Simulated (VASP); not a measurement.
# KSbO3 (R-3) in VASP: single point with PBE

Aim: the single point of KSbO3 with PBE.

Program: VASP 6.6.1. These are calculated values, not measurements. Logs are shortened: lines on timing, memory, paths and dates and some standing lists are left out, and cuts for length are marked.

### Step 1. The structure

It takes space group R-3 (No. 148, trigonal). The conventional cell has a = 5.364 Å, b = 5.364 Å, c = 18.222 Å, α = 90.00°, β = 90.00°, γ = 120.00°. Around K (site symmetry 3) lie 6 O at 2.56 to 2.83 Å. Around Sb (site symmetry 3) lie 6 O at 2.00 to 2.03 Å. O (site symmetry 1) is surrounded by 2 Sb at 2.00 to 2.03 Å.

### Step 2. Single point, PBE

INCAR reads:

```
SYSTEM = KSbO3
PREC     = Accurate       ! precision mode
ENCUT    = 520            ! plane-wave cutoff, eV
EDIFF    = 1E-6           ! SCF threshold, eV
ISMEAR   = -1             ! smearing method
SIGMA    = 0.1            ! smearing width, eV
LREAL    = .False.        ! projectors in reciprocal space
LASPH    = .True.         ! aspherical terms in the spheres
NELM     = 100            ! most SCF steps
ALGO     = Fast           ! electronic algorithm
ISIF     = 2              ! what is computed and relaxed
LWAVE    = .False.        ! write WAVECAR
LCHARG   = .False.        ! write CHGCAR
GGA      = PE             ! functional
NBANDS   = 43             ! bands
```

KPOINTS reads:

```
Automatic mesh
0
Gamma
  4 4 4
  0 0 0
```

POSCAR reads:

```
KSbO3
1.0
    2.1101942570     -4.9317664638     -0.0000010913
    2.1101942570     -2.0144294110     -4.5015991160
    4.7079562477      4.9317668512      0.0000013424
K Sb O
2 2 6
Direct
    0.7145263990      0.6427368005      0.0717895984
    0.2854736010      0.3572631995      0.9282104016
    0.3274537924      0.8362731038      0.4911806886
    0.6725462076      0.1637268962      0.5088193114
    0.7303506089      0.8280204381      0.6907158883
    0.1323448413      0.0396347206      0.6907158883
    0.5187363263      0.4416289530      0.6907158883
    0.2696493911      0.1719795619      0.3092841117
    0.8676551587      0.9603652794      0.3092841117
    0.4812636737      0.5583710470      0.3092841117
```

Potentials or basis: VASP PAW PBE potentials, release 64 (K_sv, Sb, O).

Run with:

```console
$ cat potpaw_PBE.64/K_sv/POTCAR potpaw_PBE.64/Sb/POTCAR potpaw_PBE.64/O/POTCAR > POTCAR
$ mpirun -np 1 vasp_std > vasp.out
```

OUTCAR:

```text
SYSTEM = KSbO3
   PREC = Accurate
   ENCUT = 520
   EDIFF = 1E-6
   ISMEAR = -1
   LREAL = .False.
   LASPH = .True.
   NELM = 100
   ISIF = 2
   GGA = PE

 ion  position               nearest neighbor table
   1  0.715  0.643  0.072-   8 2.56  10 2.56   9 2.56   5 2.83   7 2.83   6 2.83   2 3.22   2 3.22
                             2 3.22   3 3.53
   2  0.285  0.357  0.928-   5 2.56   7 2.56   6 2.56   8 2.83  10 2.83   9 2.83   1 3.22   1 3.22
                             1 3.22   4 3.53
   3  0.327  0.836  0.491-   8 2.00   9 2.00  10 2.00   6 2.03   5 2.03   7 2.03   4 3.10   4 3.10
                             4 3.10   1 3.53
   4  0.673  0.164  0.509-   5 2.00   6 2.00   7 2.00   9 2.03   8 2.03  10 2.03   3 3.10   3 3.10
                             3 3.10   2 3.53
   5  0.730  0.828  0.691-   4 2.00   3 2.03   2 2.56   1 2.83
   6  0.132  0.040  0.691-   4 2.00   3 2.03   2 2.56   1 2.83
   7  0.519  0.442  0.691-   4 2.00   3 2.03   2 2.56   1 2.83
   8  0.270  0.172  0.309-   3 2.00   4 2.03   1 2.56   2 2.83
   9  0.868  0.960  0.309-   3 2.00   4 2.03   1 2.56   2 2.83
  10  0.481  0.558  0.309-   3 2.00   4 2.03   1 2.56   2 2.83

  LATTYP: Found a trigonal (rhomboedric) cell.
 ALAT       =     6.8181505047
 COS(alpha) =     0.6905034620

  Lattice vectors:

 A1 = (   4.7079562477,   4.9317668512,   0.0000013424)
 A2 = (   4.7079562477,   2.0144297984,   4.5015993671)
 A3 = (   6.8181505047,   0.0000003874,   0.0000002511)

Analysis of symmetry for initial positions (statically):
=====================================================================
 Subroutine PRICEL returns:
 Original cell was already a primitive cell.

 Routine SETGRP: Setting up the symmetry group for a
 trigonal (rhombohedral) supercell.

 Subroutine GETGRP returns: Found  6 space group operations
 (whereof  6 operations were pure point group operations)
 out of a pool of 12 trial point group operations.

The static configuration has the point symmetry S_6 .

Analysis of symmetry for dynamics (positions and initial velocities):
=====================================================================
 Subroutine PRICEL returns:
 Original cell was already a primitive cell.

 Routine SETGRP: Setting up the symmetry group for a
 trigonal (rhombohedral) supercell.

 Subroutine GETGRP returns: Found  6 space group operations
 (whereof  6 operations were pure point group operations)
 out of a pool of 12 trial point group operations.

The dynamic configuration has the point symmetry S_6 .

 Subroutine INISYM returns: Found  6 space group operations
 (whereof  6 operations are pure point group operations),
 and found     1 'primitive' translations

----------------------------------------------------------------------------------------

                                     Primitive cell

  volume of cell :     151.3686

  direct lattice vectors                    reciprocal lattice vectors
     2.110194257 -4.931766464 -0.000001091     0.146667343 -0.140011406  0.131406566
     2.110194257 -2.014429411 -4.501599116     0.000000008  0.000000053 -0.222143301
     4.707956248  4.931766851  0.000001342     0.146667335  0.062755714  0.040669906

  length of vectors
     5.364255797  5.364255797  6.818150505     0.241624065  0.222143301  0.164631795

  position of ions in fractional coordinates (direct lattice)
     0.714526399  0.642736801  0.071789598
     0.285473601  0.357263199  0.928210402
     0.327453792  0.836273104  0.491180689
     0.672546208  0.163726896  0.508819311
     0.730350609  0.828020438  0.690715888
     0.132344841  0.039634721  0.690715888
     0.518736326  0.441628953  0.690715888
     0.269649391  0.171979562  0.309284112
     0.867655159  0.960365279  0.309284112
     0.481263674  0.558371047  0.309284112

  ion indices of the primitive-cell ions
   primitive index   ion index
                 1           1
                 2           2
                 3           3
                 4           4
                 5           5
                 6           6
                 7           7
                 8           8
                 9           9
                10          10

----------------------------------------------------------------------------------------

 KPOINTS: Automatic mesh

Automatic generation of k-mesh.
 Grid dimensions read from file:
 generate k-points for:    4    4    4

 Generating k-lattice:

  Cartesian coordinates                     Fractional coordinates (reciprocal lattice)
     0.036666836 -0.035002852  0.032851641     0.250000000 -0.000000000  0.000000000
     0.000000002  0.000000013 -0.055535825     0.000000000  0.250000000  0.000000000
     0.036666834  0.015688928  0.010167477    -0.000000000 -0.000000000  0.250000000

  Length of vectors
     0.060406016  0.055535825  0.041157949

  Shift w.r.t. Gamma in fractional coordinates (k-lattice)
     0.000000000  0.000000000  0.000000000

 Subroutine IBZKPT returns following result:
 ===========================================

 Found     14 irreducible k-points:

 Following reciprocal coordinates:
            Coordinates               Weight
  0.000000  0.000000  0.000000      1.000000
  0.250000  0.000000  0.000000      6.000000
  0.500000  0.000000  0.000000      3.000000
  0.000000  0.250000 -0.000000      6.000000
  0.500000  0.250000  0.000000      6.000000
  0.500000  0.250000  0.500000      6.000000
  0.000000  0.500000 -0.000000      3.000000
  0.250000  0.500000  0.000000      6.000000
  0.000000 -0.000000  0.250000      2.000000
  0.250000  0.000000  0.250000      6.000000
  0.500000  0.000000  0.250000      6.000000
  0.250000  0.250000  0.250000      6.000000
  0.500000  0.250000  0.250000      6.000000
  0.000000 -0.000000  0.500000      1.000000
   k-points           NKPTS =     14   k-points in BZ     NKDIM =     14   number of bands    NBANDS=     43
   number of dos      NEDOS =    301   number of ions     NIONS =     10
   total plane-waves  NPLWV =  86400
   dimension x,y,z NGX =    40 NGY =   40 NGZ =   54
   dimension x,y,z NGXF=    80 NGYF=   80 NGZF=  108
   ions per type =               2   2   6
   NGX,Y,Z   is equivalent  to a cutoff of  12.40, 12.40, 13.17 a.u.
   NGXF,Y,Z  is equivalent  to a cutoff of  24.79, 24.79, 26.33 a.u.
 SYSTEM =  KSbO3
   PREC   = accura    normal or accurate (medium, high low for compatibility)
   ISTART =      0    job   : 0-new  1-cont  2-samecut
   ICHARG =      2    charge: 1-file 2-atom 10-const
   ISPIN  =      1    spin polarized calculation?
   LNONCOLLINEAR =      F non collinear calculations
   LSORBIT =      F    spin-orbit coupling
   LASPH  =      T    aspherical Exc in radial PAW
   ENCUT  =  520.0 eV  38.22 Ry    6.18 a.u.   9.97  9.97 12.68*2*pi/ulx,y,z
   NELM   =    100;   NELMIN=  2; NELMDL= -5     # of ELM steps
   EDIFF  = 0.1E-05   stopping-criterion for ELM
[... 8 lines left out ...]
   TEBEG  =    0.0;   TEEND  =   0.0 temperature during run
   PSTRESS=    0.0 pullay stress
   NELECT =      64.0000    total number of electrons
   NUPDOWN=      -1.0000    fix difference up-down
   EMIN   =  10.00;   EMAX   =-10.00  energy-range for DOS
   EFERMI =   0.00;   METHOD = LEGACY
   ISMEAR =    -1;   SIGMA  =   0.10  broadening in eV -4-tet -1-fermi 0-gaus
   EFERMI_NEDOS =   21; number of points for ismear=-14 and -15
   IALGO  =     68    algorithm
   IMIX   =      4    mixing-type and parameters
     AMIX     =   0.40;   BMIX     =  1.00
     AMIX_MAG =   1.60;   BMIX_MAG =  1.00
  volume/ion in A,a.u.               =      15.14       102.15
  Fermi-wavevector in a.u.,A,eV,Ry     =   1.228729  2.321962 20.541744  1.509776
  Thomas-Fermi vector in A             =   2.363644
   LORBIT       =      0    0 simple, 1 ext, 2 COOP (PROOUT), +10 PAW based schemes
   GGA     = PE    functional components
   LHFCALC =     F    Hartree Fock is set to
   AEXX    =    0.0000 exact exchange contribution
   IVDW    =     0    specifies the selected vdW correction
   LEPSILON=     F    determine dielectric tensor
   LRPA    =     F    only Hartree local field effects (RPA)
 non-spin polarized calculation
 RMM-DIIS sequential band-by-band and
  energy-cutoff  :      520.00
  volume of cell :      151.37
 maximum number of plane-waves:      4094
 NGX is ok and might be reduce to    40
   NGX = 19   NGY = 19   NGZ = 25

 number of electron      64.0000006 magnetization

 Free energy of the ion-electron system (eV)
  ---------------------------------------------------
  ext. energy  EPLUGINS =         0.00000000
  ---------------------------------------------------
  free energy    TOTEN  =       -56.27942270 eV

  energy without entropy =      -56.27942247  energy(sigma->0) =      -56.27942259

 E-fermi :   3.5001     XC(G=0):  -9.5699

 val. band max:        1.7674788823   @ k =   0.2500   0.0000   0.2500
 cond. band min:       4.8163660681   @ k =   0.0000   0.0000   0.0000
 fundamental gap:      3.0488871858
 Fermi energy:         3.5000974132

 k-point     1 :       0.0000    0.0000    0.0000
  band No.  band energies     occupation
      1     -25.3285      2.00000
      2     -25.1382      2.00000
      3     -16.7582      2.00000
      4     -14.8589      2.00000
      5     -14.7643      2.00000
      6     -14.7643      2.00000
[... 35 lines left out ...]
     42      12.0328      0.00000
     43      12.0401      0.00000

 k-point     2 :       0.2500    0.0000    0.0000
  band No.  band energies     occupation
      1     -25.3040      2.00000
      2     -25.1624      2.00000
      3     -16.5696      2.00000
      4     -15.1190      2.00000
      5     -14.8538      2.00000
      6     -14.6772      2.00000
[... 544 lines left out ...]
 k-point    14 :       0.0000   -0.0000    0.5000
  band No.  band energies     occupation
      1     -25.3277      2.00000
      2     -25.1384      2.00000
      3     -16.7966      2.00000
      4     -14.7894      2.00000
      5     -14.7607      2.00000
      6     -14.7607      2.00000
[... 35 lines left out ...]
     42      11.9414      0.00000
     43      11.9594      0.00000

------------------------ aborting loop because EDIFF is reached ----------------------------------------

  FORCE on cell =-STRESS in cart. coord.  units (eV):
  Direction    XX          YY          ZZ          XY          YZ          ZX
  --------------------------------------------------------------------------------------
  -------------------------------------------------------------------------------------
  Total        3.5965139      5.2627443      5.4793300     -0.8727204     -0.2419997     -0.5655812
  in kB       38.0676838     55.7040762     57.9965510     -9.2374016     -2.5614711     -5.9864548
  external PRESSURE =      50.5894370 kB  Pullay stress =       0.0000000 kB

 VOLUME and BASIS-vectors are now :
 -----------------------------------------------------------------------------
  energy-cutoff  :      520.00
  volume of cell :      151.37
      direct lattice vectors                 reciprocal lattice vectors
     2.110194257 -4.931766464 -0.000001091     0.146667343 -0.140011406  0.131406566
     2.110194257 -2.014429411 -4.501599116     0.000000008  0.000000053 -0.222143301
     4.707956248  4.931766851  0.000001342     0.146667335  0.062755714  0.040669906

 POSITION                                       TOTAL-FORCE (eV/Angst)
 -----------------------------------------------------------------------------------
      3.20207     -4.46458     -2.89334        -0.011263     -0.004819     -0.003123
      5.72627      2.45015     -1.60825         0.011263      0.004819      0.003123
      4.76815     -0.87715     -3.76457         0.025514      0.010917      0.007075
      4.16020     -1.13728     -0.73703        -0.025514     -0.010917     -0.007075
      6.54033     -1.86346     -3.72742        -0.011798      0.011668     -0.003602
      3.61477      2.67391     -0.17842        -0.007078     -0.009555      0.012121
      5.27842     -0.04147     -1.98804         0.000293     -0.010064     -0.013672
      2.38802     -0.15097     -0.77418         0.011798     -0.011668      0.003602
      5.31357     -4.68834     -4.32318         0.007078      0.009555     -0.012121
      3.64993     -1.97296     -2.51356        -0.000293      0.010064      0.013672
 -----------------------------------------------------------------------------------
    total drift:                               -0.000000     -0.000000     -0.000000

  FREE ENERGIE OF THE ION-ELECTRON SYSTEM (eV)
  ---------------------------------------------------
  free  energy   TOTEN  =       -56.2794226963 eV

  energy  without entropy=      -56.2794224744  energy(sigma->0) =      -56.27942259
```

It took 2.6 min on 1 thread of Intel Xeon Platinum 8488C (Sapphire Rapids), shared host; peak memory 0.32 GiB.

What came out:

```yaml
Free_energy: -56.2794 eV
Pressure: 5.1 GPa
Largest_force: 0.029 eV/Å
Band_gap_on_the_k_mesh: 3.05 eV, indirect (least direct gap 3.21 eV)
```

Forces in eV/Å, atoms in the order of the input:
```
K   -0.011 -0.005 -0.003
K    0.011  0.005  0.003
Sb   0.026  0.011  0.007
Sb  -0.026 -0.011 -0.007
O   -0.012  0.012 -0.004
O   -0.007 -0.010  0.012
O    0.000 -0.010 -0.014
O    0.012 -0.012  0.004
O    0.007  0.010 -0.012
O    0.000  0.010  0.014
```

Stress tensor (GPa, compression positive):
```
 3.81 -0.92 -0.60
-0.92  5.57 -0.26
-0.60 -0.26  5.80
```

Caveat: spin-orbit coupling is left out, which moves the levels of the heavy elements. A k mesh can miss the band edges.
